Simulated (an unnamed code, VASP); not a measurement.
# ScAl: VASP beside the unnamed code, part 2 of 2

One calculation is typed for both programs; each brings its own data sets. How far apart do they land? The cell is taken from a series of runs on this material, whose earlier steps may have relaxed, scaled, displaced or heated it; both programs get it as it stands.

VASP 6.6.1 and the unnamed code.

So far: The starting structure; VASP: zone-centre phonons, PBEsol.

## (3) the unnamed code: zone-centre phonons, PBEsol

Level of this step: the unnamed code beside VASP: Kohn-Sham DFT, plane waves, PBEsol (unnamed code).

The unnamed code runs on its PAW soft_1 files.

The same cell, functional, mesh and smearing now go to the unnamed code, which takes its cutoff from its data sets.

Contents of input.yaml:

```yaml
crystal:
  lattice:
    - [3.3106638013, 0.0, 0.0]
    - [0.0, 3.3106638013, 0.0]
    - [0.0, 0.0, 3.3106638013]
  atoms:
    - { symbol: Sc, position: [0.5, 0.5, 0.5] }
    - { symbol: Al, position: [0.0, 0.0, 0.0] }
kpoints:
  mp_grid: { grid: [12, 12, 12] }
hamiltonian:
  xc: pbesol
  pseudopotentials: { kind: paw, paw: { folder: soft_1 }, xc_functional: pbe }
scf:
  occupations: { method: methfessel_paxton, width: 0.2 }
output:
  eigenvalues: true
phonons:
  method: dfpt
  qmesh: [4, 4, 4]
  temperatures: { t_max: 1000, t_step: 50 }
  qpath:
    path:
      - [[0.0, 0.0, 0.0], [0.0, 0.5, 0.0], [0.5, 0.5, 0.0], [0.0, 0.0, 0.0], [0.5, 0.5, 0.5], [0.0, 0.5, 0.0]]
      - [[0.5, 0.5, 0.5], [0.5, 0.5, 0.0]]
    npoints: 10
```

Command:

```sh
dft run input.yaml --threads 4 --pin off --max-ram 10240MiB --backend cpu --events-out ev --progress --plain --runs-dir out
```

Numbers of over 12 decimals in the logs are rounded to 6 here.

The log of the run:

```text
Engine: dft, aarch64-unknown-linux-gnu
Pseudopotentials: kind: paw
Pseudopotential: Sc, paw, valence charge 11, recommended cutoff 420 eV (normal), soft_1/Sc.paw
Pseudopotential: Al, paw, valence charge 3, recommended cutoff 420 eV (normal), soft_1/Al.paw
Functional definition: PBEsol
  exchange = pbesol_x
  correlation = pbesol_c
Crystal: 2 atoms, lattice volume = 36.287 Å³
Basis set: ecut = 420 eV, 739 PW (Γ), exchange–correlation on 48×48×48 points (8 copies of the dense FFT grid, shifted against one another)
Bands: 11, of which v1, the nominal top of the filled ones, is band 7 counted from 1 (6 counted from 0)
Symmetry: 48 space group operations
k-points: 84 of 1728
Non-local potential: Sc, projectors of the file, l = 0: 3, l = 1: 2, l = 2: 3, l = 3: 1
Non-local potential: Al, projectors of the file, l = 0: 2, l = 1: 2, l = 2: 1
PAW form: soft (Blöchl's): semilocal exchange-correlation on the pseudo side does not see the compensation charge
PAW frozen core: Sc, regenerated for the run's functional, and the local potential with it (the file was generated under x = pbe(κ = 0.804, μ = 0.219515), c = pbe(β = 0.066725))
PAW frozen core: Al, regenerated for the run's functional, and the local potential with it (the file was generated under x = pbe(κ = 0.804, μ = 0.219515), c = pbe(β = 0.066725))
PAW one-centre angular grid: Sc, 590 points (default); XC on 64 Gauss nodes
PAW one-centre angular grid: Al, 110 points (default); XC on 64 Gauss nodes
Initial density: superposition of atomic densities (chi_scale 0.1, normalization cell, long waves kept (reshape's long-wave potential 0.00 eV rms))
Initial wavefunctions: pseudopotential atomic-orbital guess
Functional: x = pbesol(κ = 0.804, μ = 0.123457), c = pbesol(β = 0.046)
SCF iter   1: F=—  HF=-2636.958862 eV  |F-HF|=—  |Δ(HF+E_count)|=         —  Δρ=2.43e-2  dr2=2.38e-1  ethr=3.10e-3  ⟨swp⟩=5.0  Hψ=4842  notcnv=0
preconditioner: auto → none  [metal: Δε(μ)=0.079 eV  Ē_g=5.315 eV  σ=0.200 eV  W_gap=0.32  n_scr=6 (ndim 8)  ℏωp=15.1 eV  f_vac=0.000  D(μ)=0.70/eV (n_scr^D=0)  sad-step TF]
SCF iter   2: F=—  HF=-2636.885931 eV  |F-HF|=—  |Δ(HF+E_count)|=   7.29e-2  S|Δr|=    0.00e0  Δρ=1.39e-2  dr2=8.08e-2  ethr=1.70e-3  ⟨swp⟩=2.0  Hψ=1860  notcnv=0
SCF iter   3: F=—  HF=-2636.850417 eV  |F-HF|=—  |Δ(HF+E_count)|=   3.55e-2  S|Δr|=    0.00e0  Δρ=6.19e-3  dr2=2.34e-2  ethr=5.77e-4  ⟨swp⟩=2.0  Hψ=1425  notcnv=0
SCF iter   4: F=—  HF=-2636.843436 eV  |F-HF|=—  |Δ(HF+E_count)|=   6.98e-3  S|Δr|=    0.00e0  Δρ=1.15e-3  dr2=4.25e-4  ethr=1.67e-4  ⟨swp⟩=2.8  Hψ=1727  notcnv=0
SCF iter   5: F=—  HF=-2636.843397 eV  |F-HF|=—  |Δ(HF+E_count)|=   3.90e-5  S|Δr|=    0.00e0  Δρ=9.72e-5  dr2=2.67e-6  ethr=3.04e-6  ⟨swp⟩=2.8  Hψ=1581  notcnv=0
SCF iter   6: F=—  HF=-2636.843400 eV  |F-HF|=—  |Δ(HF+E_count)|=   2.77e-6  S|Δr|=    0.00e0  Δρ=1.49e-5  dr2=8.34e-8  ethr=1.91e-8  ⟨swp⟩=2.1  Hψ=1193  notcnv=0
SCF iter   7: F=—  HF=-2636.843403 eV  |F-HF|=—  |Δ(HF+E_count)|=   2.40e-6  S|Δr|=    0.00e0  Δρ=1.57e-6  dr2=7.06e-10  ethr=5.96e-10  ⟨swp⟩=2.6  Hψ=1564  notcnv=0
SCF iter   8: F=-2636.843403 eV  HF=-2636.843403 eV  |F-HF|=0.00e0  |Δ(HF+E_count)|=  2.89e-10  S|Δr|=    0.00e0  Δρ=8.50e-8  dr2=1.06e-12  ethr=1.00e-12  ⟨swp⟩=3.1  Hψ=3884  notcnv=0
SCF 1 converged in 8 iterations: F = -2636.843403 eV  dr2 = 1.06e-12
  greatest PAW one-centre occupation: 0.998 electrons in one spin orbital (limit 2), on the Sc atom at site 0 (counted from 0), in its partial waves of l = 0
Initial density: read from a saved state, or passed on in memory by an earlier SCF of this step, an earlier step, the calling program or the single point that the run made first
iter 1 solved again at ethr=1.28e-9 eV; its pass at ethr=3.10e-3 eV (dr2=1.79e-7 eV) is discarded
SCF iter   1: F=—  HF=-2636.843403 eV  |F-HF|=—  |Δ(HF+E_count)|=         —  Δρ=7.22e-8  dr2=5.48e-13  ethr=1.28e-9  ⟨swp⟩=3.1  Hψ=8038  notcnv=0
eigensolver tolerance schedule: the retry pair's looser diagonalisation over-reported the residual by 326830.98 of it (diagonalisation noise at 0.16 of the residual, at the tolerance the schedule requests for it); recorded, not acted on — ethr = c·dr2/N_el stays at c = 1.0e-1
preconditioner: auto → none  [metal: Δε(μ)=0.093 eV  Ē_g=5.154 eV  σ=0.200 eV  W_gap=0.37  n_scr=6 (ndim 8)  ℏωp=15.1 eV  f_vac=0.000  D(μ)=0.74/eV (n_scr^D=6)]
SCF iter   2: F=-2636.843403 eV  HF=-2636.843403 eV  |F-HF|=9.09e-13  |Δ(HF+E_count)|=   3.39e-8  S|Δr|=    0.00e0  Δρ=4.98e-8  dr2=4.06e-13  ethr=1.00e-12  ⟨swp⟩=3.4  Hψ=2546  notcnv=0
SCF 2 converged in 2 iterations: F = -2636.843403 eV  dr2 = 4.06e-13
phonons: the bands overlap, so this run is a metal and interpolates without the dipole-dipole term. If the crystal is really an insulator or semiconductor, its LO-TO splitting is missing
NSCF: frozen V_eff on 84 k-points
NSCF: frozen V_eff on 196 k-points
DFPT response loops at q = (0, 0, 0) (fractional): preconditioner auto → Kerker (q_TF=auto, 2.328 Å⁻¹) (partly filled bands, converged f_vac=0.000); β = 1.00, the filter's whole step (`scf.mixing.beta` (0.50) is not read by the response loops under this deck's `scf.mixing.preconditioner`; to damp them name `kerker` or `kerker_dos`, under which they read `scf.mixing.beta`, and type it under 1.00, their step now; both keys bind the ground state too); Broyden in place of MSR1
NSCF: frozen V_eff on 1176 k-points
DFPT response loops at q = (0, 0, 0.25) (fractional): mixed as the last ones told, above
NSCF: frozen V_eff on 686 k-points
DFPT response loops at q = (0, 0, -0.5) (fractional): mixed as the last ones told, above
NSCF: frozen V_eff on 2016 k-points
DFPT response loops at q = (0, 0.25, 0.25) (fractional): mixed as the last ones told, above
NSCF: frozen V_eff on 1176 k-points
DFPT response loops at q = (0, 0.25, -0.5) (fractional): mixed as the last ones told, above
NSCF: frozen V_eff on 686 k-points
DFPT response loops at q = (0, -0.5, -0.5) (fractional): mixed as the last ones told, above
NSCF: frozen V_eff on 1872 k-points
DFPT response loops at q = (0.25, 0.25, 0.25) (fractional): mixed as the last ones told, above
NSCF: frozen V_eff on 2016 k-points
DFPT response loops at q = (0.25, 0.25, -0.5) (fractional): mixed as the last ones told, above
NSCF: frozen V_eff on 1176 k-points
DFPT response loops at q = (0.25, -0.5, -0.5) (fractional): mixed as the last ones told, above
NSCF: frozen V_eff on 392 k-points
DFPT response loops at q = (-0.5, -0.5, -0.5) (fractional): mixed as the last ones told, above
SCF converged after 8 iterations
Stability not checked: this state was not tested for a lower state beside it, because cold or Methfessel-Paxton smearing, or corrected tetrahedra, fill the levels in a way that the test cannot read (fill_not_monotonic; see scf.lower_state_search)
Free energy (F): -2636.843403 eV
Harris-Foulkes:  -2636.843403 eV  (|F-HF|=0.00e0)
Internal energy: -2636.844311 eV  (E = F + TS)
E sigma→0 (E₀):  -2636.843630 eV
Entropy (-TS):   0.000908 eV (0.454 meV/atom)
Fermi energy:    10.047981 eV
--- Per-component energies (eV) ---
  E_band       = -143.167474
  E_kinetic    = 232.390304
  E_local      = -900.014598  (includes V_loc(G=0)·N_el)
  E_nonlocal   = 154.240762
  E_hartree    = 341.152385
  E_xc         = -123.370730
  E_vxc        = -135.579625  (∫ρ·V_xc dr)
  E_paw        = -1424.137829  (= ΣΔE_a)
  E_vpaw       = -176.509140  (= ΣTr[D̂ρ^β])
  E_aug_tail   = 0.000033  (compensation charges beyond the density's cutoff)
  E_ewald      = -917.252802
  E_core_change = 0.148164  (= ΣΔE_core)
  E_smearing   = 0.000908  (= −TS)
  E_closure    = 0.000000  (closes the sum)
  Σ components = -2636.843403   (vs F -2636.843403, Δ=0.00e0)
--- Band table (eV; the first three rows and the last of 84) ---
  k-point 0: bands = [... 3 lower, -17.6864, 1.4099, 9.2987, 9.2987, 12.9343, 12.9343, 12.9343, 14.0196]
  k-point 1: bands = [... 3 lower, -17.6851, 1.5141, 9.2049, 9.3525, 12.5900, 12.5900, 12.9505, 13.7360]
  k-point 2: bands = [... 3 lower, -17.6814, 1.8218, 8.8360, 9.5067, 12.0465, 12.0465, 12.9954, 13.3206]
  k-point 83: bands = [... 3 lower, -17.8452, 7.3833, 7.3833, 7.3833, 9.8576, 13.1213, 13.1213, 13.1213]
--- Phonons (Γ-DFPT): 2 representative perturbations + reference (Σ response iterations 6) ---
  ASR residual: 1.812e-5 → 0.000e0 eV/Å²; symmetrization residual: 3.422e-6 eV/Å²
  ASR residual per site (eV/Å²): 1.81e-5 1.16e-5
  Γ frequencies (cm⁻¹): 0.00 0.00 0.00 304.83 304.83 304.83
--- Phonons (arbitrary-q DFPT): 10 irreducible q on the 4×4×4 mesh ---
  q = [0.0000, 0.0000, 0.0000] (star 1, of the zone-centre solve; hermiticity 1.19e-6, symmetrization 8.55e-13): 0.00 0.00 0.00 304.83 304.83 304.83
  q = [0.0000, 0.0000, 0.2500] (star 6, 4 solved perturbations in 1848 linear systems a pass and spin channel, the states on 588 of 1728 k-point pairs; hermiticity 7.91e-7, symmetrization 2.15e-13): 132.94 132.94 139.18 288.36 288.36 299.63
  q = [0.0000, 0.0000, -0.5000] (star 3, 4 solved perturbations in 1078 linear systems a pass and spin channel, the states on 343 of 1728 k-point pairs; hermiticity 9.71e-11, symmetrization 9.35e-10): 190.56 190.56 253.76 257.10 258.54 258.54
  q = [0.0000, 0.2500, 0.2500] (star 12, 4 solved perturbations in 3108 linear systems a pass and spin channel, the states on 1008 of 1728 k-point pairs; hermiticity 4.60e-7, symmetrization 1.46e-13): 57.59 163.47 215.46 263.74 276.93 333.83
  q = [0.0000, 0.2500, -0.5000] (star 12, 6 solved perturbations on 588 of 1728 k-point pairs; hermiticity 5.89e-8, symmetrization 1.83e-9): 113.97 156.05 183.59 267.05 325.43 332.91
  q = [0.0000, -0.5000, -0.5000] (star 3, 4 solved perturbations in 1078 linear systems a pass and spin channel, the states on 343 of 1728 k-point pairs; hermiticity 5.43e-8, symmetrization 1.23e-11): 62.96 62.96 174.28 276.47 364.17 364.17
  q = [0.2500, 0.2500, 0.2500] (star 8, 2 solved perturbations on 936 of 1728 k-point pairs; hermiticity 2.16e-7, symmetrization 3.34e-13): 142.60 142.60 176.90 307.15 312.37 312.37
  q = [0.2500, 0.2500, -0.5000] (star 12, 4 solved perturbations in 3108 linear systems a pass and spin channel, the states on 1008 of 1728 k-point pairs; hermiticity 5.12e-8, symmetrization 1.01e-9): 107.58 164.02 222.28 263.05 329.64 343.09
  q = [0.2500, -0.5000, -0.5000] (star 6, 4 solved perturbations in 1848 linear systems a pass and spin channel, the states on 588 of 1728 k-point pairs; hermiticity 2.49e-7, symmetrization 9.82e-10): 150.41 150.41 221.41 284.95 341.93 341.93
  q = [-0.5000, -0.5000, -0.5000] (star 1, 2 solved perturbations on 196 of 1728 k-point pairs; hermiticity 6.95e-14, symmetrization 2.91e-13): 246.10 246.10 246.10 292.91 292.91 292.91
  sum rule: each row above includes the acoustic sum rule's correction from the zone centre's row sums; it moved no ω² by more than (0.34 cm⁻¹)²
  mesh force constants: q→R imaginary residual 3.75e-18; ASR residual 1.812e-5 → 0.000e0 eV/Å²; symmetrization residual 7.105e-15 eV/Å²
  interpolated dispersion: 62 rows × 6 modes
  density of states and harmonic sums: on the 20×20×20 q-mesh, interpolated from the force constants of a 4×4×4 supercell (no non-analytic term)
  largest difference from the sums on the solved wave vectors: F 9.10e-3 eV, S 1.31e-5 and C_V 4.01e-6 eV/K
  zero-point energy: 0.085294 eV/cell   skipped modes (ω ≤ 0): 3   left out of the sums: 6.25e-5 of the cell's modes: C_V's classical limit lies that fraction below 3 k_B per atom; for a crystal, a wire or a layer, F and S can be off by more, and a phonons.interpolated_qmesh denser along its periods is the remedy for the sampling
```

It took 2.4 min on 4 threads of Arm Neoverse V2, shared host; peak memory 1.2 GiB.

## (4) Comparison

Known differences besides the potentials themselves: VASP's run holds the zone centre alone; the cutoff is 420 eV in the unnamed code and 500 eV in VASP; the unnamed code makes its cores anew for this functional, VASP keeps those of its PBE data sets. Total energies have different zeros and are not compared.

The two programs side by side:

| quantity | unnamed code | VASP | difference |
| --- | --- | --- | --- |
| optical mode 1 to 3 (cm⁻¹) | 304.8 | 305.6 | -0.24 % |

Modes are paired by rising frequency, not by their patterns, so a pair may set unlike modes beside each other; they are those without the splitting of longitudinal modes.

## (5) Outcome

```json
{"r.m.s. difference of the optical zone-centre modes, each program's sorted by frequency (zone-centre phonons, PBEsol)": "0.74 cm⁻¹"}
```

What this shows: The r.m.s. difference of the optical zone-centre modes, each program's sorted by frequency is 0.74 cm⁻¹ (zone-centre phonons, PBEsol). How closely two codes agree says nothing of how well the functional describes the real material.

[Lines on the potential files, build, host, timing and source positions are cut from VASP's logs without a mark.]

[Logs are printed without paths, hosts, clocks, repeated set-up lines and the standing remarks that a program may print on its own settings, such as how far it seeks lower states.]

[Hosts, paths, dates, database ids (printed as entryN), source tags and the programs' standing remarks are cut or masked in the printed files.]

[VASP runs that did not converge can be left out without a line of their own.]
